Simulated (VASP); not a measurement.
# CrTe: what a Hubbard U does to the moments, part 2 of 2

How do the moments of CrTe change with U? The starting structure is a measured crystal structure from the Crystallography Open Database. The reference starts from ferromagnetic moments.

VASP 6.6.1.

Results so far: PBEsol 3.35 μB on Cr; PBEsol+U (Cr d 2 eV) 3.78 μB on Cr.

## Step 4: Run with PBEsol+U (Cr d 4 eV) (continued)

Level of this step: PBEsol, DFT+U (Cr d 4 eV), spin-polarised from a ferromagnetic start; plane waves and PAW (Te, Cr_pv) (VASP).

From OUTCAR (step 4):

```text
  Total        4.2732088      4.2732088      4.0743386      0.0000000      0.0000000      0.0000000
  in kB       80.3134306     80.3134306     76.5757365      0.0000000      0.0000000      0.0000000
  external PRESSURE =      79.0675326 kB  Pullay stress =       0.0000000 kB

 POSITION                                       TOTAL-FORCE (eV/Angst)
 -----------------------------------------------------------------------------------
      1.99050      1.14922      4.65825        -0.000000      0.000000      0.000000
     -0.00000      2.29843      1.55275         0.000000     -0.000000      0.000000
      0.00000      0.00000      3.10550        -0.000000      0.000000      0.000000
      0.00000      0.00000      0.00000        -0.000000      0.000000      0.000000
 -----------------------------------------------------------------------------------
    total drift:                               -0.000000      0.000000      0.000000

  FREE ENERGIE OF THE ION-ELECTRON SYSTEM (eV)
  ---------------------------------------------------
  free  energy   TOTEN  =       -23.0751824979 eV

  energy  without entropy=      -23.0737846933  energy(sigma->0) =      -23.07448360

 magnetization (x)
# of ion       s       p       d       tot
------------------------------------------
    1        0.003  -0.234   0.026  -0.206
    2        0.003  -0.234   0.026  -0.206
    3        0.042   0.036   3.863   3.941
    4        0.042   0.036   3.863   3.941
--------------------------------------------------
tot          0.089  -0.396   7.777   7.470

[... 2 parts as in an earlier step ...]

[... 1 further part left out ...]
[key lines of the parts left out:]
E-fermi :   8.5806
```

PBEsol+U (Cr d 4 eV): the moments inside the Cr spheres have a mean size of 3.94 μB, and the cell carries 8.00 μB, with no gap.

## Step 5: Run with PBEsol+U (Cr d 6 eV)

Against step 2 the input has LDAU = .TRUE., LDAUTYPE = 2, LDAUL = -1 2, LDAUU = 0 6, LDAUJ = 0 0 and LDAUPRINT = 1.

File INCAR:

```
SYSTEM = CrTe
PREC = Accurate
ENCUT = 400
EDIFF = 1E-07
NELM = 200
ISMEAR = 0
SIGMA = 0.05
LREAL = .FALSE.
ALGO = Normal
GGA = PS
NBANDS = 31
ISPIN = 2
MAGMOM = 0 0 3.6 3.6
LDAU = .TRUE.
LDAUTYPE = 2
LDAUL = -1 2
LDAUU = 0 6
LDAUJ = 0 0
LDAUPRINT = 1
LASPH = .TRUE.
LMAXMIX = 4
LORBIT = 11
LWAVE = .FALSE.
LCHARG = .FALSE.
KPAR = 8
```

File POSCAR:

```
CrTe
1.0
    3.9810000000      0.0000000000      0.0000000000
   -1.9905000000      3.4476471325      0.0000000000
    0.0000000000      0.0000000000      6.2110000000
Te Cr
2 2
Direct
    0.6666666667      0.3333333333      0.7500000000
    0.3333333333      0.6666666667      0.2500000000
    0.0000000000      0.0000000000      0.5000000000
    0.0000000000      0.0000000000      0.0000000000
```

File KPOINTS:

```
Automatic mesh
0
Gamma
10 10 6
0 0 0
```

Potentials, in the order of the species: Te and Cr_pv (PBE family, release 64).

Command:

```console
$ mpirun -np 8 vasp_std
```

What it wrote:

```text
[... set-up lines as in an earlier step ...]
 entering main loop
       N       E                     dE             d eps       ncg     rms          rms(c)
DAV:   1     0.288726720817E+03    0.28873E+03   -0.15759E+04  7712   0.907E+02
DAV:   2    -0.314703624024E+01   -0.29187E+03   -0.27831E+03  7301   0.292E+02
DAV:   3    -0.173319503267E+02   -0.14185E+02   -0.13946E+02  8491   0.712E+01
DAV:   4    -0.176266166902E+02   -0.29467E+00   -0.29423E+00  8242   0.956E+00
[...]
DAV:  16    -0.213427355317E+02   -0.53992E-06   -0.20255E-06  8589   0.743E-03    0.130E-02
DAV:  17    -0.213427353275E+02    0.20421E-06   -0.41244E-07  7672   0.329E-03    0.126E-03
DAV:  18    -0.213427353787E+02   -0.51130E-07   -0.53246E-08  5669   0.104E-03
   1 F= -.21342735E+02 E0= -.21342300E+02  d E =-.870548E-03  mag=     8.0000
```

Wall time 39 s (8 MPI ranks of Intel Xeon Platinum 8488C (Sapphire Rapids), shared host); peak memory 2.6 GiB.

Parts of OUTCAR (step 5):

```text
  Total        5.0960277      5.0960277      4.9576556      0.0000000      0.0000000      0.0000000
  in kB       95.7780190     95.7780190     93.1773641      0.0000000      0.0000000      0.0000000
  external PRESSURE =      94.9111340 kB  Pullay stress =       0.0000000 kB

 POSITION                                       TOTAL-FORCE (eV/Angst)
 -----------------------------------------------------------------------------------
      1.99050      1.14922      4.65825        -0.000000      0.000000      0.000000
     -0.00000      2.29843      1.55275         0.000000     -0.000000      0.000000
      0.00000      0.00000      3.10550         0.000000     -0.000000      0.000000
      0.00000      0.00000      0.00000         0.000000     -0.000000      0.000000
 -----------------------------------------------------------------------------------
    total drift:                               -0.000000      0.000000      0.000000

  FREE ENERGIE OF THE ION-ELECTRON SYSTEM (eV)
  ---------------------------------------------------
  free  energy   TOTEN  =       -21.3427353787 eV

  energy  without entropy=      -21.3418648310  energy(sigma->0) =      -21.34230010

 magnetization (x)
# of ion       s       p       d       tot
------------------------------------------
    1       -0.001  -0.285   0.023  -0.264
    2       -0.001  -0.285   0.023  -0.264
    3        0.040   0.034   3.990   4.064
    4        0.040   0.034   3.990   4.064
--------------------------------------------------
tot          0.077  -0.503   8.027   7.601

[... 2 parts as in an earlier step ...]

[... 1 further part left out ...]
[key lines of the parts left out:]
E-fermi :   8.3926
```

PBEsol+U (Cr d 6 eV): the moments inside the Cr spheres have a mean size of 4.06 μB, and the cell carries 8.00 μB, with no gap.

## Step 6: Comparison

| run | mean size of the moment on Cr (μB) | cell (μB) | gap on the mesh (eV) | core minutes |
| --- | --- | --- | --- | --- |
| PBEsol | 3.35 | 7.1 | none | 4.8 |
| PBEsol+U (Cr d 2 eV) | 3.78 | 7.92 | none | 4.67 |
| PBEsol+U (Cr d 4 eV) | 3.94 | 8.0 | none | 4.93 |
| PBEsol+U (Cr d 6 eV) | 4.06 | 8.0 | none | 5.2 |

Core minutes are wall time times ranks of the run shown, on a shared host.

## Step 7: What came out

```json
{"mean size of the moment on Cr, PBEsol": "3.35 μB", "mean size of the moment on Cr, PBEsol+U (Cr d 2 eV)": "3.78 μB", "mean size of the moment on Cr, PBEsol+U (Cr d 4 eV)": "3.94 μB", "mean size of the moment on Cr, PBEsol+U (Cr d 6 eV)": "4.06 μB"}
```

In order of rising U the Cr moment is 3.35, 3.78, 3.94, 4.06 μB, and no run opens a gap in this ferromagnetic order. DFT+U can end in one of several states, and no search among them was made. Orbital moments aren't included. Moments are counted inside the PAW spheres, so the part between the atoms is missing from them. The magnetic order was set by hand and not searched for; longer or canted orders weren't tried. Further runs on this material are not shown.

[Lines on the potential files, build, host, timing and source positions are cut from VASP's logs without a mark.]

[Logs are printed without paths, hosts, clocks, repeated set-up lines and the standing remarks that a program may print on its own settings, such as how far it seeks lower states.]

[Hosts, paths, dates, database ids (printed as entryN), source tags and the programs' standing remarks are cut or masked in the printed files.]
